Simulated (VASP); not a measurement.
# YSi: cell size against the level of theory

How close do the usual functionals, with and without dispersion, come to the cell of YSi? The levels: LDA, PBEsol, r2SCAN, r2SCAN + rVV10, PBEsol + D3(BJ) and HSE06. The start is a computed cell from the Materials Project.

Method: LDA; plane waves and PAW (Y_sv, Si), in the first sound run; inputs show where later runs differ, in VASP 6.6.1.

**Measured values to reproduce.**

“Fermi surface studies of a non-trivial topological compound YSi” (2021, arxiv:2102.04113) reports for YSi, orthorhombic Cmcm, by powder XRD, Rietveld (crushed Czochralski single crystal, 300 K): lattice constant a 4.26 Å; lattice constant b 10.53 Å; lattice constant c 3.83 Å.

## Step 1: The starting structure

Before any relaxation, the start is as follows. Symmetry: Cmcm, No. 63, orthorhombic system. Conventional cell: a = 4.287 Å, b = 10.568 Å, c = 3.834 Å, α = 90.00°, β = 90.00°, γ = 90.00°. Y has 7 Si at 2.96 to 3.13 Å nearest. Nearest to Si lie 2 Si at 2.49 Å and 7 Y at 2.96 to 3.13 Å. Farther neighbours are not listed.

Structure file:

```cif
data_structure
_symmetry_space_group_name_H-M 'P 1'
_symmetry_Int_Tables_number 1
_cell_length_a 5.7019
_cell_length_b 5.7019
_cell_length_c 3.8337
_cell_angle_alpha 90.000
_cell_angle_beta 90.000
_cell_angle_gamma 135.841
_cell_volume 86.83
loop_
_atom_site_label
_atom_site_type_symbol
_atom_site_fract_x
_atom_site_fract_y
_atom_site_fract_z
_atom_site_occupancy
Y1 Y 0.14063 0.85937 0.25000 1
Y2 Y 0.85937 0.14063 0.75000 1
Si3 Si 0.42448 0.57552 0.25000 1
Si4 Si 0.57552 0.42448 0.75000 1
```

## Step 2: Relaxation with LDA

The start need not lie at this functional's minimum. ISIF = 3 frees volume, shape and positions, and EDIFFG sets the threshold on forces and stress at which the search stops. LDA, the lowest rung, knows the local density alone.

Input file INCAR:

```
SYSTEM = YSi
PREC = Accurate
ENCUT = 520
EDIFF = 1E-06
NELM = 100
ISMEAR = -1
SIGMA = 0.05
LREAL = .FALSE.
ALGO = Normal
GGA = CA
NBANDS = 21
LASPH = .TRUE.
LORBIT = 11
LWAVE = .FALSE.
LCHARG = .FALSE.
KPAR = 4
IBRION = 2
NSW = 60
ISIF = 3
EDIFFG = -0.01
```

Input file POSCAR:

```
YSi
1.0
    2.1432990152     -5.2837738283      0.0000000000
    2.1432990152      5.2837738283      0.0000000000
    0.0000000000      0.0000000000      3.8336549400
Y Si
2 2
Direct
    0.1406278200      0.8593721800      0.2500000000
    0.8593721800      0.1406278200      0.7500000000
    0.4244761200      0.5755238800      0.2500000000
    0.5755238800      0.4244761200      0.7500000000
```

Input file KPOINTS:

```
Automatic mesh
0
Gamma
5 5 5
0 0 0
```

The projector-augmented-wave data sets are Y_sv and Si (PBE family, release 64).

Run with:

```sh
mpirun -np 4 vasp_std
```

The log of the run:

```text
[banner, memory and clock lines left out]
running    4 mpi-ranks, on    1 nodes
 distrk:  each k-point on    1 cores,    4 groups
 distr:  one band on    1 cores,    1 groups

 POSCAR found type information on POSCAR Y Si
 POSCAR found :  2 types and       4 ions
|                                                                             |
|               ----> ADVICE to this user running VASP <----                  |
|                                                                             |
|     You enforced a specific xc type in the INCAR file but a different       |
|     [... a line on the potential file left out ...]
|     I HOPE YOU KNOW WHAT YOU ARE DOING!                                     |
|                                                                             |

 LDA part: xc-table for (Slater(with rela. corr.)+CA(PZ))
 , standard interpolation
 POSCAR, INCAR and KPOINTS ok, starting setup
 FFT: planning ... GRIDC
 FFT: planning ... GRID_SOFT
 FFT: planning ... GRID
 WAVECAR not read
 entering main loop
       N       E                     dE             d eps       ncg     rms          rms(c)
DAV:   1     0.118197607788E+03    0.11820E+03   -0.14568E+04  1134   0.134E+03
DAV:   2    -0.210403359694E+02   -0.13924E+03   -0.13442E+03  1368   0.289E+02
DAV:   3    -0.306029647062E+02   -0.95626E+01   -0.93846E+01  1978   0.487E+01
DAV:   4    -0.309889841808E+02   -0.38602E+00   -0.38490E+00  1480   0.979E+00
DAV:   5    -0.310020528068E+02   -0.13069E-01   -0.13065E-01  1713   0.159E+00    0.398E+01
DAV:   6    -0.296132413298E+02    0.13888E+01   -0.35498E+00  1312   0.802E+00    0.281E+01
DAV:   7    -0.295460249602E+02    0.67216E-01   -0.20671E+00  1742   0.641E+00    0.584E+00
DAV:   8    -0.294954795609E+02    0.50545E-01   -0.44074E-01  1333   0.306E+00    0.127E+00
DAV:   9    -0.294941337070E+02    0.13459E-02   -0.23655E-02  1614   0.893E-01    0.346E-01
DAV:  10    -0.294940722398E+02    0.61467E-04   -0.18156E-03  1682   0.286E-01    0.636E-02
DAV:  11    -0.294940557339E+02    0.16506E-04   -0.85987E-05  1440   0.553E-02    0.332E-02
DAV:  12    -0.294940543988E+02    0.13351E-05   -0.11912E-05  1540   0.197E-02    0.297E-02
DAV:  13    -0.294940538124E+02    0.58642E-06   -0.33423E-06  1156   0.970E-03
   1 F= -.29494054E+02 E0= -.29480441E+02  d E =-.294941E+02
 curvature:   0.00 expect dE= 0.000E+00 dE for cont linesearch  0.000E+00
 trial: gam= 0.00000 g(F)=  0.136E-02 g(S)=  0.221E+00 ort = 0.000E+00 (trialstep = 0.100E+01)
 search vector abs. value=  0.222E+00
 bond charge predicted
       N       E                     dE             d eps       ncg     rms          rms(c)
DAV:   1    -0.306923605471E+02   -0.11983E+01   -0.27574E+01  1540   0.331E+01    0.107E+01
DAV:   2    -0.297637689645E+02    0.92859E+00   -0.28088E+00  1285   0.109E+01    0.435E+00
DAV:   3    -0.294492494386E+02    0.31452E+00   -0.20544E+00  1807   0.722E+00    0.344E+00
DAV:   4    -0.294770544647E+02   -0.27805E-01   -0.17014E-01  1517   0.180E+00    0.333E+00
DAV:   5    -0.295126533426E+02   -0.35599E-01   -0.73561E-02  1837   0.911E-01    0.837E-01
DAV:   6    -0.295118666586E+02    0.78668E-03   -0.79988E-03  1500   0.618E-01    0.373E-01
DAV:   7    -0.295146049168E+02   -0.27383E-02   -0.95261E-04  1450   0.230E-01    0.152E-01
DAV:   8    -0.295153175054E+02   -0.71259E-03   -0.17885E-03  1835   0.147E-01    0.497E-02
DAV:   9    -0.295153164673E+02    0.10381E-05   -0.78103E-05  1442   0.528E-02    0.365E-02
DAV:  10    -0.295153165841E+02   -0.11681E-06   -0.68687E-06  1670   0.137E-02
   2 F= -.29515317E+02 E0= -.29501800E+02  d E =-.212628E-01
[...]
3 F= -.29558186E+02 E0= -.29544655E+02  d E =-.641324E-01
[...]
4 F= -.29558172E+02 E0= -.29544641E+02  d E =-.641177E-01
[...]
5 F= -.29559618E+02 E0= -.29546361E+02  d E =-.144599E-02
[...]
6 F= -.29559716E+02 E0= -.29546556E+02  d E =-.154425E-02
[...]
7 F= -.29559798E+02 E0= -.29546642E+02  d E =-.823254E-04
 trial-energy change:   -0.000082  1 .order   -0.000082   -0.000218    0.000054
 step:   0.7840(harm=  0.7840)  dis= 0.00080  next Energy=   -29.559803 (dE=-0.874E-04)
 bond charge predicted
       N       E                     dE             d eps       ncg     rms          rms(c)
DAV:   1    -0.295598241937E+02   -0.26259E-04   -0.69411E-04  1386   0.172E-01    0.453E-02
DAV:   2    -0.295598094587E+02    0.14735E-04   -0.55779E-05  1320   0.457E-02    0.182E-02
DAV:   3    -0.295598031647E+02    0.62940E-05   -0.25947E-05  1863   0.267E-02    0.100E-02
DAV:   4    -0.295598034437E+02   -0.27894E-06   -0.24437E-06  1210   0.750E-03
   8 F= -.29559803E+02 E0= -.29546646E+02  d E =-.876478E-04
 curvature:  -0.40 expect dE=-0.910E-05 dE for cont linesearch -0.158E-08
 trial: gam= 0.10921 g(F)=  0.117E-04 g(S)=  0.112E-04 ort =-0.947E-06 (trialstep = 0.938E+00)
 search vector abs. value=  0.254E-04
 reached required accuracy - stopping structural energy minimisation
```

Elapsed: 45 s, on 4 MPI ranks of Intel Xeon 6975P-C (Granite Rapids), shared host; peak memory 0.9 GiB; 2.9 min of CPU time.

The logs omit lines about the potential files and the build; timing stands in the text.

Parts of OUTCAR (step 2):

```text
ion  position               nearest neighbor table
   1  0.141  0.859  0.250-   4 2.96   4 2.96   4 2.96   4 2.96   3 3.00   3 3.13   3 3.13   2 3.54
                             2 3.54   2 3.69   2 3.69   2 3.69   2 3.69
   2  0.859  0.141  0.750-   3 2.96   3 2.96   3 2.96   3 2.96   4 3.00   4 3.13   4 3.13   1 3.54
                             1 3.54   1 3.69   1 3.69   1 3.69   1 3.69
   3  0.424  0.576  0.250-   4 2.49   4 2.49   2 2.96   2 2.96   2 2.96   2 2.96   1 3.00   1 3.13
                             1 3.13
   4  0.576  0.424  0.750-   3 2.49   3 2.49   1 2.96   1 2.96   1 2.96   1 2.96   2 3.00   2 3.13
                             2 3.13

  LATTYP: Found a base centered orthorhombic cell.
 ALAT       =     4.2865980304
 B/A-ratio  =     2.4652527673
 C/A-ratio  =     0.8943350678

 Subroutine GETGRP returns: Found  8 space group operations
 (whereof  4 operations were pure point group operations)

The static configuration has the point symmetry C_2h.
 The point group associated with its full space group is D_2h.

 Found     27 irreducible k-points:

   k-points           NKPTS =     27   k-points in BZ     NKDIM =     27   number of bands    NBANDS=     21

   dimension x,y,z NGX =    42 NGY =   42 NGZ =   30
   dimension x,y,z NGXF=    84 NGYF=   84 NGZF=   60

   ENCUT  =  520.0 eV  38.22 Ry    6.18 a.u.  10.60 10.60  7.13*2*pi/ulx,y,z

   NELECT =      30.0000    total number of electrons

 k-points in reciprocal lattice and weights: Automatic mesh
   0.00000000  0.00000000  0.00000000       0.008
   0.20000000  0.00000000  0.00000000       0.032
   0.40000000  0.00000000  0.00000000       0.032
   0.20000000  0.20000000  0.00000000       0.016
   0.40000000  0.20000000  0.00000000       0.032
  -0.40000000  0.20000000  0.00000000       0.032
  -0.20000000  0.20000000  0.00000000       0.016
   0.40000000  0.40000000  0.00000000       0.016
  -0.40000000  0.40000000  0.00000000       0.016
[...]
0.40000000  0.40000000  0.40000000       0.032
  -0.40000000  0.40000000  0.40000000       0.032

 average (electrostatic) potential at core
       1 -33.9649       2 -33.9649       3 -82.7667       4 -82.7667

 E-fermi :   5.5063

 k-point     1 :       0.0000    0.0000    0.0000
  band No.  band energies     occupation
    ...
     10      -0.3937      2.00000
     11       2.8838      2.00000
     12       3.3573      2.00000
     13       3.9723      2.00000
     14       4.2578      2.00000
     15       5.9020      0.00073
     16       6.4611      0.00000
     17       7.3372      0.00000
     18       8.2366      0.00000
     19       8.2484      0.00000
    ...

 k-point     2 :       0.2000    0.0000    0.0000
  band No.  band energies     occupation
    ...
     10      -0.1633      2.00000
     11       1.8314      2.00000
     12       3.7177      2.00000
     13       4.0134      2.00000
     14       4.1974      2.00000
     15       5.8838      0.00105
     16       6.5828      0.00000
     17       6.7077      0.00000
     18       7.1336      0.00000
     19       8.0273      0.00000
    ...

 k-point     3 :       0.4000    0.0000    0.0000
  band No.  band energies     occupation
    ...
     10       0.1924      2.00000
     11       1.4916      2.00000
     12       3.0063      2.00000
     13       3.2802      2.00000
     14       3.9771      2.00000
     15       6.0430      0.00004
     16       6.5059      0.00000
     17       6.8506      0.00000
     18       7.6143      0.00000
     19       8.0716      0.00000
    ...

  Total       -0.0143350     -0.0135397     -0.0233089      0.0000000      0.0000000      0.0000000
  in kB       -0.2777899     -0.2623774     -0.4516882      0.0000000      0.0000000      0.0000000
  external PRESSURE =      -0.3306185 kB  Pullay stress =       0.0000000 kB

  energy-cutoff  :      520.00
  volume of cell :       82.68
      direct lattice vectors                 reciprocal lattice vectors
     2.096318489 -5.185117582  0.000000000     0.238513376 -0.096429829 -0.000000000
     2.096318489  5.185117582 -0.000000000     0.238513376  0.096429829  0.000000000
     0.000000000 -0.000000000  3.803185498     0.000000000  0.000000000  0.262937477

 POSITION                                       TOTAL-FORCE (eV/Angst)
 -----------------------------------------------------------------------------------
      2.09632      3.73031      0.95080         0.000000      0.008587     -0.000000
      2.09632     -3.73031      2.85239         0.000000     -0.008587      0.000000
      2.09632      0.79029      0.95080         0.000000      0.006867     -0.000000
      2.09632     -0.79029      2.85239         0.000000     -0.006867      0.000000
 -----------------------------------------------------------------------------------
    total drift:                                0.000000     -0.000000      0.000000

  FREE ENERGIE OF THE ION-ELECTRON SYSTEM (eV)
  ---------------------------------------------------
  free  energy   TOTEN  =       -29.5598034437 eV

  energy  without entropy=      -29.5334885647  energy(sigma->0) =      -29.54664600

 reached required accuracy - stopping structural energy minimisation

 total charge
# of ion       s       p       d       f       tot
--------------------------------------------------
    1        2.193   6.402   1.139   0.031   9.764
    2        2.193   6.402   1.139   0.031   9.764
    3        0.763   0.923   0.000   0.000   1.686
    4        0.763   0.923   0.000   0.000   1.686
--------------------------------------------------
tot          5.912  14.650   2.277   0.062  22.901

[... 3 further parts left out ...]
```

CONTCAR:

```
YSi
   1.00000000000000
     2.0963184888289681   -5.1851175823163365    0.0000000000000000
     2.0963184888289681    5.1851175823163365   -0.0000000000000000
     0.0000000000000000   -0.0000000000000000    3.8031854975026196
  Y               Si
     2     2
Direct
     0.1402870045107605    0.8597129954892395    0.2500000000000000
     0.8597129954892395    0.1402870045107605    0.7500000000000000
     0.4237929345123471    0.5762070654876529    0.2500000000000000
     0.5762070654876529    0.4237929345123471    0.7500000000000000
```

The k-mesh is coarse for a metal. The PAW data sets were made with PBE, though LDA sets exist; this is a small mismatch. The run keeps the 8 symmetry operations of its start, so it cannot find a distortion of lower symmetry.

Step by step:

```csv
step,energy less that of the first step (eV),largest force (eV/Å),pressure (GPa),volume (Å³)
1,0.0000,0.1027,-4.51,86.83
2,-0.0213,0.0935,4.45,79.38
3,-0.0641,0.0773,0.06,82.61
4,-0.0641,0.0777,0.17,82.53
5,-0.0656,0.0333,0.10,82.56
6,-0.0657,0.0184,0.09,82.57
7,-0.0657,0.0080,-0.07,82.71
8,-0.0657,0.0086,-0.03,82.68
```

```csv
"conventional cell, symmetrised",before,after,change
a (Å),4.287,4.193,-2.2 %
b (Å),10.568,10.370,-1.9 %
c (Å),3.834,3.803,-0.8 %
volume (Å³/atom),21.71,20.67,-4.8 %
```

The relaxed structure:

```xyz
4
Lattice="2.0963 -5.1851 0.0000 2.0963 5.1851 0.0000 0.0000 0.0000 3.8032" Properties=species:S:1:pos:R:3 pbc="T T T"
Y     2.0963    3.7303    0.9508
Y     2.0963   -3.7303    2.8524
Si    2.0963    0.7903    0.9508
Si    2.0963   -0.7903    2.8524
```

This step gave:

| Quantity | Value |
| --- | --- |
| electrons | 30 |
| bands | 21 |
| irreducible k-points | 27 |
| symmetry operations | 8 |
| free energy (TOTEN) | -29.56 eV |
| energy at zero smearing | -29.55 eV |
| Fermi energy | 5.506 eV |
| pressure | -0.03306 GPa |
| metallic | yes |
| SCF cycles over all ionic steps | 61 |

It ends with a largest force of 0.009 eV/Å and a pressure of -0.03 GPa. The conventional cell has a = 4.193, b = 10.370 and c = 3.803 Å.

(Part 1 of 3 ends here.)

[Lines on the potential files, build, host, timing and source positions are cut from VASP's logs without a mark.]

[Logs are printed without paths, hosts, clocks, repeated set-up lines and the standing remarks that a program may print on its own settings, such as how far it seeks lower states.]

[Hosts, paths, dates, database ids (printed as entryN), source tags and the programs' standing remarks are cut or masked in the printed files.]

[A measured line is paired with the nearest computed mode of its activity, which favours agreement.]

[In band tables of VASP the shares of atoms and orbitals are scaled to a sum of 1 inside the atoms' spheres.]
